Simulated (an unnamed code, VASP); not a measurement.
## HfS2 in two plane-wave programs

One calculation is typed for both programs; each brings its own data sets. How far apart do they land? The cell is taken from a series of runs on this material, whose earlier steps may have relaxed, scaled, displaced or heated it; both programs get it as it stands.

Method: plane waves, with VASP 6.6.1 beside it; PBEsol, in the unnamed code.

## Step 1: The starting structure

It takes space group P-3m1 (No. 164, trigonal). Conventional cell: a = 3.593 Å, b = 3.593 Å, c = 5.946 Å, α = 90.00°, β = 90.00°, γ = 120.00°. Nearest to Hf lie 6 S at 2.53 Å. Nearest to S lie 3 Hf at 2.53 Å. Farther neighbours and most contacts between anions are not listed.

Structure file:

```cif
data_structure
_symmetry_space_group_name_H-M 'P-3m1'
_symmetry_Int_Tables_number 164
_cell_length_a 3.5929
_cell_length_b 3.5929
_cell_length_c 5.9464
_cell_angle_alpha 90.000
_cell_angle_beta 90.000
_cell_angle_gamma 120.000
_cell_volume 66.48
loop_
_atom_site_label
_atom_site_type_symbol
_atom_site_symmetry_multiplicity
_atom_site_Wyckoff_symbol
_atom_site_fract_x
_atom_site_fract_y
_atom_site_fract_z
_atom_site_occupancy
Hf1 Hf 1 a 0.00000 0.00000 0.00000 1
S1 S 2 d 0.66667 0.33333 0.75627 1
```

## Step 2: VASP: relaxation of cell and atoms, PBEsol

The relaxed volume is the usual yardstick between codes: in a stiff, nearly cubic crystal its relative difference is about their pressure difference at one cell divided by the bulk modulus.

Lines of VASP's logs that name or quote its potential files are left out.

Contents of INCAR:

```
SYSTEM = HfS2
PREC = Accurate
ENCUT = 500
EDIFF = 1E-07
NELM = 120
ISMEAR = 0
SIGMA = 0.01
LREAL = .FALSE.
ALGO = Normal
GGA = PS
NBANDS = 17
LASPH = .TRUE.
LORBIT = 11
LWAVE = .FALSE.
LCHARG = .FALSE.
ISIF = 3
IBRION = 2
NSW = 80
EDIFFG = -0.005
GGA_COMPAT = .FALSE.
NELMIN = 4
EFERMI = MIDGAP
KPAR = 2
```

Contents of POSCAR:

```
HfS2
1.0
    3.5928720000      0.0000000000      0.0000000000
   -1.7964360000      3.1115190000      0.0000000000
    0.0000000000      0.0000000000      5.9463630000
Hf S
1 2
Direct
    0.0000000000      0.0000000000      0.0000000000
    0.6666666667      0.3333333333      0.7562733725
    0.3333333333      0.6666666667      0.2437266275
```

Contents of KPOINTS:

```
Automatic mesh
0
Gamma
9 9 4
0 0 0
```

Potentials, in the order of the species: Hf_pv and S (PBE family, release 64).

Command:

```sh
> mpirun -np 2 vasp_std
```

Numbers of over 12 decimals in the logs are rounded to 6 here.

What it wrote:

```text
[banner, memory and clock lines left out]
running    2 mpi-ranks, on    1 nodes
 distrk:  each k-point on    1 cores,    2 groups
 distr:  one band on    1 cores,    1 groups

 POSCAR found type information on POSCAR HfS
 POSCAR found :  2 types and       3 ions
|                                                                             |
|               ----> ADVICE to this user running VASP <----                  |
|                                                                             |
|     You enforced a specific xc type in the INCAR file but a different       |
|     [... a line on the potential file left out ...]
|     I HOPE YOU KNOW WHAT YOU ARE DOING!                                     |
|                                                                             |

 LDA part: xc-table for (Slater+PW92), standard interpolation
 POSCAR, INCAR and KPOINTS ok, starting setup
 FFT: planning ... GRIDC
 FFT: planning ... GRID_SOFT
 FFT: planning ... GRID
 WAVECAR not read
 entering main loop
       N       E                     dE             d eps       ncg     rms          rms(c)
DAV:   1     0.878560384420E+02    0.87856E+02   -0.10771E+04  1478   0.111E+03
DAV:   2    -0.206185000823E+02   -0.10847E+03   -0.10522E+03  1926   0.239E+02
DAV:   3    -0.256340093684E+02   -0.50155E+01   -0.50021E+01  1953   0.451E+01
DAV:   4    -0.256925865023E+02   -0.58577E-01   -0.58551E-01  2035   0.566E+00
DAV:   5    -0.256937949846E+02   -0.12085E-02   -0.12081E-02  2054   0.750E-01    0.521E+01
DAV:   6    -0.241849331747E+02    0.15089E+01   -0.41037E+00  1684   0.987E+00    0.377E+01
DAV:   7    -0.241286679455E+02    0.56265E-01   -0.16452E+00  1967   0.741E+00    0.319E+00
DAV:   8    -0.240678634883E+02    0.60804E-01   -0.26660E-01  1740   0.301E+00    0.194E+00
DAV:   9    -0.240647788859E+02    0.30846E-02   -0.29954E-02  1929   0.102E+00    0.695E-01
DAV:  10    -0.240648816000E+02   -0.10271E-03   -0.28226E-03  1796   0.289E-01    0.314E-01
DAV:  11    -0.240649295681E+02   -0.47968E-04   -0.19685E-04  1951   0.900E-02    0.270E-01
DAV:  12    -0.240649091002E+02    0.20468E-04   -0.70609E-05  1736   0.461E-02    0.239E-02
DAV:  13    -0.240649111146E+02   -0.20145E-05   -0.60881E-06  1972   0.151E-02    0.717E-03
DAV:  14    -0.240649112327E+02   -0.11810E-06   -0.30856E-07  1912   0.332E-03    0.430E-03
DAV:  15    -0.240649112571E+02   -0.24315E-07   -0.94663E-08  1459   0.185E-03
   1 F= -.24064911E+02 E0= -.24064911E+02  d E =-.240649E+02
[...]
2 F= -.24064480E+02 E0= -.24064480E+02  d E =0.431123E-03
[...]
3 F= -.24065342E+02 E0= -.24065342E+02  d E =-.430866E-03
[...]
4 F= -.24065342E+02 E0= -.24065342E+02  d E =-.430768E-03
 curvature:  -0.21 expect dE=-0.147E-05 dE for cont linesearch -0.982E-07
 ZBRENT: accuracy reached
 trial: gam=-0.01174 g(F)=  0.285E-05 g(S)=  0.423E-05 ort = 0.313E-04 (trialstep = 0.881E+00)
 search vector abs. value=  0.663E-05
 bond charge predicted
       N       E                     dE             d eps       ncg     rms          rms(c)
DAV:   1    -0.240653503019E+02   -0.82351E-05   -0.27312E-04  1497   0.106E-01    0.229E-02
DAV:   2    -0.240653470473E+02    0.32546E-05   -0.18249E-05  1966   0.238E-02    0.111E-02
DAV:   3    -0.240653465631E+02    0.48413E-06   -0.12073E-06  1850   0.687E-03    0.710E-03
DAV:   4    -0.240653462960E+02    0.26716E-06   -0.50435E-07  1960   0.476E-03    0.225E-03
DAV:   5    -0.240653463135E+02   -0.17558E-07   -0.40349E-08   797   0.144E-03
   5 F= -.24065346E+02 E0= -.24065346E+02  d E =-.428827E-05
 trial-energy change:   -0.000004  1 .order   -0.000005   -0.000006   -0.000003
 step:   1.9708(harm=  1.9708)  dis= 0.00058  next Energy=   -24.065349 (dE=-0.662E-05)
 reached required accuracy - stopping structural energy minimisation
```

Hardware: 2 MPI ranks of Intel Xeon 6975P-C (Granite Rapids), shared host.

OUTCAR, selected parts (step 2):

```text
ion  position               nearest neighbor table
   1  0.000  0.000  0.000-   2 2.53   3 2.53   2 2.53   3 2.53   2 2.53   3 2.53
   2  0.667  0.333  0.756-   1 2.53   1 2.53   1 2.53
   3  0.333  0.667  0.244-   1 2.53   1 2.53   1 2.53

  LATTYP: Found a hexagonal cell.
 ALAT       =     3.5928720000
 C/A-ratio  =     1.6550444881

 Subroutine GETGRP returns: Found 12 space group operations
 (whereof 12 operations were pure point group operations)

The static configuration has the point symmetry D_3d.

 Found     43 irreducible k-points:

   k-points           NKPTS =     43   k-points in BZ     NKDIM =     43   number of bands    NBANDS=     17

   dimension x,y,z NGX =    28 NGY =   28 NGZ =   48
   dimension x,y,z NGXF=    56 NGYF=   56 NGZF=   96

   ENCUT  =  500.0 eV  36.75 Ry    6.06 a.u.   6.55  6.55 10.84*2*pi/ulx,y,z

   NELECT =      22.0000    total number of electrons

 k-points in reciprocal lattice and weights: Automatic mesh
   0.00000000  0.00000000  0.00000000       0.003
   0.11111111 -0.00000000  0.00000000       0.019
   0.22222222  0.00000000  0.00000000       0.019
   0.33333333 -0.00000000  0.00000000       0.019
   0.44444444  0.00000000  0.00000000       0.019
   0.11111111  0.11111111  0.00000000       0.019
   0.22222222  0.11111111  0.00000000       0.037
   0.33333333  0.11111111  0.00000000       0.037
   0.44444444  0.11111111  0.00000000       0.019
[...]
0.33333333  0.22222222  0.50000000       0.037
   0.33333333  0.33333333  0.50000000       0.006

 average (electrostatic) potential at core
       1 -38.7551       2 -87.2361       3 -87.2361

 E-fermi :   3.7506

 k-point     1 :       0.0000    0.0000    0.0000
  band No.  band energies     occupation
    ...
      7       0.5026      2.00000
      8       0.5026      2.00000
      9       3.2173      2.00000
     10       3.2621      2.00000
     11       3.2621      2.00000
     12       5.2287      0.00000
     13       5.2287      0.00000
     14       5.7810      0.00000
     15       8.7669      0.00000
     16       8.7669      0.00000
    ...

 k-point     2 :       0.1111   -0.0000    0.0000
  band No.  band energies     occupation
    ...
      7       0.3065      2.00000
      8       0.5804      2.00000
      9       2.3534      2.00000
     10       2.9014      2.00000
     11       3.2583      2.00000
     12       5.2210      0.00000
     13       5.6598      0.00000
     14       6.0186      0.00000
     15       8.3196      0.00000
     16       8.7473      0.00000
    ...

 k-point     3 :       0.2222    0.0000    0.0000
  band No.  band energies     occupation
    ...
      7       0.0062      2.00000
      8       0.7428      2.00000
      9       0.8568      2.00000
     10       2.3613      2.00000
     11       2.9510      2.00000
     12       4.9011      0.00000
     13       6.3601      0.00000
     14       6.5514      0.00000
     15       8.6211      0.00000
     16       8.9203      0.00000
    ...

  Total       -0.0075575     -0.0075575     -0.0024428      0.0000000      0.0000000      0.0000000
  in kB       -0.1828624     -0.1828625     -0.0591058      0.0000000      0.0000000      0.0000000
  external PRESSURE =      -0.1416103 kB  Pullay stress =       0.0000000 kB

  energy-cutoff  :      500.00
  volume of cell :       66.22
      direct lattice vectors                 reciprocal lattice vectors
     3.587686300  0.000000000  0.000000000     0.278731170  0.160925486 -0.000000000
    -1.793843150  3.107028050 -0.000000000     0.000000000  0.321850973 -0.000000000
     0.000000000  0.000000000  5.940235606    -0.000000000  0.000000000  0.168343491

 POSITION                                       TOTAL-FORCE (eV/Angst)
 -----------------------------------------------------------------------------------
      0.00000      0.00000      0.00000        -0.000000     -0.000000      0.000000
      1.79384      1.03568      4.49324        -0.000000     -0.000000     -0.003162
     -0.00000      2.07135      1.44699         0.000000      0.000000      0.003162
 -----------------------------------------------------------------------------------
    total drift:                                0.000000     -0.000000      0.000000

  FREE ENERGIE OF THE ION-ELECTRON SYSTEM (eV)
  ---------------------------------------------------
  free  energy   TOTEN  =       -24.0653463135 eV

  energy  without entropy=      -24.0653463135  energy(sigma->0) =      -24.06534631

 reached required accuracy - stopping structural energy minimisation

 total charge
# of ion       s       p       d       tot
------------------------------------------
    1        0.316   6.555   1.487   8.358
    2        1.337   2.411   0.000   3.748
    3        1.337   2.411   0.000   3.748
--------------------------------------------------
tot          2.990  11.376   1.487  15.854

[... 3 further parts left out ...]
```

The run keeps the 12 symmetry operations of its start, so it cannot find a distortion of lower symmetry.

## Step 3: unnamed code: relaxation of cell and atoms, PBEsol

The unnamed code runs on its default PAW (the set named soft_2) files.

The same cell, functional and mesh now go to the unnamed code, which takes its cutoff from its data sets.

Contents of input.yaml:

```yaml
crystal:
  lattice:
    - [3.5928724488, 0.0, 0.0]
    - [-1.7964362244, 3.1115188132, 0.0]
    - [0.0, 0.0, 5.9463631995]
  atoms:
    - { symbol: Hf, position: [0.0, 0.0, 0.0] }
    - { symbol: S, position: [0.6666666667, 0.3333333333, 0.7562732993] }
    - { symbol: S, position: [0.3333333333, 0.6666666667, 0.2437267007] }
kpoints:
  mp_grid: { grid: [9, 9, 4] }
hamiltonian:
  xc: pbesol
scf:
  occupations: { method: fixed }
output:
  forces: true
  stress: true
  eigenvalues: true
relax:
  adjacent_minimum: "off"
  f_tol: 0.001
  max_steps: 60
  cell: { stress_tol: 0.01 }
```

Command:

```sh
> dft run input.yaml --threads 4 --pin off --max-ram 16384MiB --backend cpu --events-out ev --progress --plain --runs-dir out
```

What it wrote:

```text
Engine: dft, aarch64-unknown-linux-gnu
Pseudopotentials: kind: paw
Pseudopotential: Hf, paw, valence charge 26, recommended cutoff 420 eV (normal), Hf.paw
Pseudopotential: S, paw, valence charge 6, recommended cutoff 420 eV (normal), S.paw
Functional definition: PBEsol
  exchange = pbesol_x
  correlation = pbesol_c
Crystal: 3 atoms, lattice volume = 66.476 Å³
Basis set: ecut = 420 eV, 1291 PW (Γ), exchange–correlation on 50×50×80 points (8 copies of the dense FFT grid, shifted against one another)
Bands: 23, of which v1, the nominal top of the filled ones, is band 19 counted from 1 (18 counted from 0)
Symmetry: 12 space group operations
Space group: P-3m1 (ITA 164), of the structure as read, at distance tolerance 4.1e-5 Å
k-points: 43 of 324
Non-local potential: Hf, projectors of the file, l = 0: 3, l = 1: 2, l = 2: 2, l = 3: 3
Non-local potential: S, projectors of the file, l = 0: 2, l = 1: 2, l = 2: 2
PAW form: soft (Blöchl's): semilocal exchange-correlation on the pseudo side does not see the compensation charge
PAW frozen core: Hf, regenerated for the run's functional, and the local potential with it (the file was generated under x = pbe(κ = 0.804, μ = 0.219515), c = pbe(β = 0.066725))
PAW frozen core: S, regenerated for the run's functional, and the local potential with it (the file was generated under x = pbe(κ = 0.804, μ = 0.219515), c = pbe(β = 0.066725))
PAW one-centre angular grid: Hf, 590 points (default); XC on 64 Gauss nodes
PAW one-centre angular grid: S, 110 points (default); XC on 64 Gauss nodes
Initial density: superposition of atomic densities (neutral atoms: chi_scale 0, normalization atom), corrected by the library's trained network
Initial wavefunctions: pseudopotential atomic-orbital guess
Functional: x = pbesol(κ = 0.804, μ = 0.123457), c = pbesol(β = 0.046)
SCF iter   1: F=—  HF=-17372.581475 eV  |F-HF|=—  |Δ(HF+E_count)|=         —  Δρ=5.45e-3  dr2=3.93e-2  ethr=1.77e-3  ⟨swp⟩=4.9  Hψ=3736  notcnv=0  defer=80
preconditioner: auto → Resta (q_TF=auto, 2.485 Å⁻¹)  ε∞=5.6  [insulator: Δε(μ)=0.865 eV  Ē_g=11.672 eV  n_scr=22 (ndim 8)  ℏωp=24.9 eV  f_vac=0.077  ε∞_Penn≈5.6]
SCF iter   2: F=—  HF=-17372.573489 eV  |F-HF|=—  |Δ(HF+E_count)|=   7.99e-3  Δρ=1.71e-3  dr2=2.21e-3  ethr=1.03e-4  ⟨swp⟩=2.0  Hψ=1565  notcnv=0  defer=83
SCF iter   3: F=—  HF=-17372.573388 eV  |F-HF|=—  |Δ(HF+E_count)|=   1.01e-4  Δρ=6.96e-4  dr2=3.23e-4  ethr=5.83e-6  ⟨swp⟩=2.0  Hψ=1717  notcnv=0  defer=83
SCF iter   4: F=—  HF=-17372.573430 eV  |F-HF|=—  |Δ(HF+E_count)|=   4.23e-5  Δρ=3.49e-4  dr2=1.17e-4  ethr=8.50e-7  ⟨swp⟩=2.0  Hψ=1670  notcnv=0  defer=45
SCF iter   5: F=—  HF=-17372.573457 eV  |F-HF|=—  |Δ(HF+E_count)|=   2.67e-5  Δρ=9.66e-5  dr2=5.70e-6  ethr=3.07e-7  ⟨swp⟩=2.0  Hψ=1622  notcnv=0  defer=4
SCF iter   6: F=—  HF=-17372.573464 eV  |F-HF|=—  |Δ(HF+E_count)|=   6.79e-6  Δρ=2.89e-5  dr2=8.42e-7  ethr=1.50e-8  ⟨swp⟩=2.0  Hψ=1806  notcnv=0
SCF iter   7: F=-17372.573465 eV  HF=-17372.573465 eV  |F-HF|=4.98e-8  |Δ(HF+E_count)|=   6.57e-7  Δρ=7.07e-6  dr2=4.41e-8  ethr=2.63e-10  ⟨swp⟩=5.2  Hψ=5109  notcnv=0
SCF 1 converged in 7 iterations: F = -17372.573465 eV  dr2 = 4.41e-8
  greatest PAW one-centre occupation: 0.998 electrons in one spin orbital (limit 2), on the Hf atom at site 0 (counted from 0), in its partial waves of l = 3
relax step   1: F+E_penalty+E_count = -17372.57346458 eV  Δ(F+E_penalty+E_count) = +0.000e0 eV  max|allowed force component| = 1.439e-3 eV/Å  Δτ_max = 0.0000 Å  P = -0.002 GPa  Ω = 66.476 Å³  (7 SCF iters, dr2 threshold 1.00e-7 eV, accepted)
[...]
relax step   2: F+E_penalty+E_count = -17372.57346220 eV  Δ(F+E_penalty+E_count) = +2.375e-6 eV  max|allowed force component| = 2.377e-3 eV/Å  Δτ_max = 0.0004 Å  P = +0.002 GPa  Ω = 66.490 Å³  energy of the carried Pulay correction = -1.923e-6 eV  (6 SCF iters, dr2 threshold 4.00e-10 eV, rejected (line search))
[...]
relax step   3: F+E_penalty+E_count = -17372.57346472 eV  Δ(F+E_penalty+E_count) = -1.424e-7 eV  max|allowed force component| = 3.977e-5 eV/Å  Δτ_max = 0.0001 Å  P = -0.000 GPa  Ω = 66.478 Å³  energy of the carried Pulay correction = -3.181e-7 eV  (8 SCF iters, accepted)
[...]
relax step   4: F+E_penalty+E_count = -17372.57346399 eV  Δ(F+E_penalty+E_count) = +7.307e-7 eV  max|allowed force component| = 3.988e-5 eV/Å  Δτ_max = 0.0000 Å  P = -0.000 GPa  Ω = 66.478 Å³  stress off target by 2.01e-3 GPa  SCF on the basis re-selected at this cell (its energy is not comparable with the rows above)  (8 SCF iters)
basis re-selected at this cell: Δ(F+E_penalty+E_count) = +7.307e-7 eV, ΔP = +0.000 GPa vs the last step (what re-selecting the basis moved, of the pressure what is left beyond the Pulay correction that the steps carried, after the strain that the cell walked since its last selection, with what the two solves' SCF thresholds leave and, on support functions, any second-order correction that the steps lacked; it is no m [...]
SCF converged after 8 iterations
Free energy (F): -17372.573464 eV
Harris-Foulkes:  -17372.573464 eV  (|F-HF|=0.00e0)
Internal energy: -17372.573464 eV  (E = F + TS)
E sigma→0 (E₀):  -17372.573464 eV
Fermi energy:    9.030379 eV
--- Per-component energies (eV) ---
  E_band       = -207.199899
  E_kinetic    = 635.000561
  E_local      = -8279.375453  (includes V_loc(G=0)·N_el)
  E_nonlocal   = -1180.778346
  E_hartree    = 3823.439538
  E_xc         = -489.751114
  E_vxc        = -440.427842  (∫ρ·V_xc dr)
  E_paw        = -7974.933346  (= ΣΔE_a)
  E_vpaw       = 1411.502139  (= ΣTr[D̂ρ^β])
  E_aug_tail   = 0.000002  (compensation charges beyond the density's cutoff)
  E_ewald      = -3907.550296
  E_core_change = 1.374990  (= ΣΔE_core)
  E_smearing   = -0.000000  (= −TS)
  E_closure    = 0.000000  (closes the sum)
  Σ components = -17372.573464   (vs F -17372.573464, Δ=0.00e0)
--- Forces (eV/Å), atoms counted from 1 ---
  atom   1  Hf    -0.00000000     0.00000000     0.00000000
  atom   2  S     -0.00000000     0.00000000     0.00003988
  atom   3  S     -0.00000000    -0.00000000    -0.00003988
  max |Σ_I F_I| component: 3.70e-17 eV/Å
--- Stress (GPa, compression-positive) ---
        0.000859       0.000000      -0.000000
       -0.000000       0.000859       0.000000
        0.000000       0.000000      -0.002014
  P = ⅓ Tr σ = -0.0001 GPa (-0.001 kbar)
--- Band table (eV; the first three rows and the last of 43) ---
  k-point 0: bands = [... 15 lower, 6.2538, 8.9952, 9.0294, 9.0294, 10.9703, 10.9703, 11.5280, 14.4768]
  k-point 1: bands = [... 15 lower, 6.2713, 8.1114, 8.9679, 8.9679, 10.9507, 10.9507, 11.7688, 14.6734]
  k-point 2: bands = [... 15 lower, 6.2891, 7.1578, 8.9075, 8.9075, 10.9309, 10.9309, 11.8763, 14.8861]
  k-point 42: bands = [... 15 lower, 5.2387, 6.7985, 7.1586, 7.1586, 11.8170, 12.3356, 12.3356, 15.3325]
--- Relaxed structure (3 steps of the walk, 2 accepted, 1 SCFs on fresh bases) ---
  F+E_penalty+E_count = -17372.57346399 eV   max|allowed force component| = 3.988e-5 eV/Å   (the final SCF, on the basis selected at the relaxed cell)
  cell:  # Å, volume = 66.4784 Å³
    - [3.593051, 0, 0]
    - [-1.796526, 3.111674, 0]
    - [0, 0, 5.945971]
  atoms:
    - { symbol: Hf, position: [0, 0, 0] }
    - { symbol: S, position: [0.666667, 0.333333, 0.756291] }
    - { symbol: S, position: [0.333333, 0.666667, 0.243709] }
```

Elapsed: 4.3 s, on 4 threads of Arm Neoverse V1, shared host; peak memory 0.41 GiB.

Reading the cycles: dr2 is the Hartree energy of the density residual (eV), the measure of convergence; HF is the Harris–Foulkes estimate of the energy, which meets the free energy F at convergence.

## Step 4: Side by side

Known differences besides the potentials themselves: fixed occupations in the unnamed code, narrow Gaussian smearing in VASP; the data sets hold 38 valence electrons in the unnamed code (on its default PAW (the set named soft_2) files) and 22 in VASP; the cutoff is 420 eV in the unnamed code and 500 eV in VASP; the unnamed code makes its cores anew for this functional, VASP keeps those of its PBE data sets; the unnamed code adds a Pulay correction to the stress that steers its cell, VASP none. Total energies have different zeros and are not compared.

Compared:

```tsv
quantity	unnamed code	VASP	difference
volume (Å³)	66.48	66.22	+0.40 %
edge a after relaxation, in the typed setting (Å)	3.593	3.588	+0.15 %
edge c after relaxation, in the typed setting (Å)	5.946	5.940	+0.10 %
```

## Step 5: Summary of results

* difference in volume (relaxation of cell and atoms, PBEsol): 0.40 %

The difference in volume is 0.40 % (relaxation of cell and atoms, PBEsol), within the 1.2 % picked in this series as the mark of a large difference, as far as the stopping tolerances let one tell. The data sets hold unlike numbers of valence electrons (38 in the unnamed code and 22 in VASP), so part of the differences may come from the potentials. 3 further pairs of this series are not shown here. Such differences can come from data sets, numerical settings and the points named under the comparisons, not from the functional's error against experiment.

[Lines on the potential files, build, host, timing and source positions are cut from VASP's logs without a mark.]

[Logs are printed without paths, hosts, clocks, repeated set-up lines and the standing remarks that a program may print on its own settings, such as how far it seeks lower states.]

[Hosts, paths, dates, database ids (printed as entryN), source tags and the programs' standing remarks are cut or masked in the printed files.]

[VASP runs that did not converge can be left out without a line of their own.]
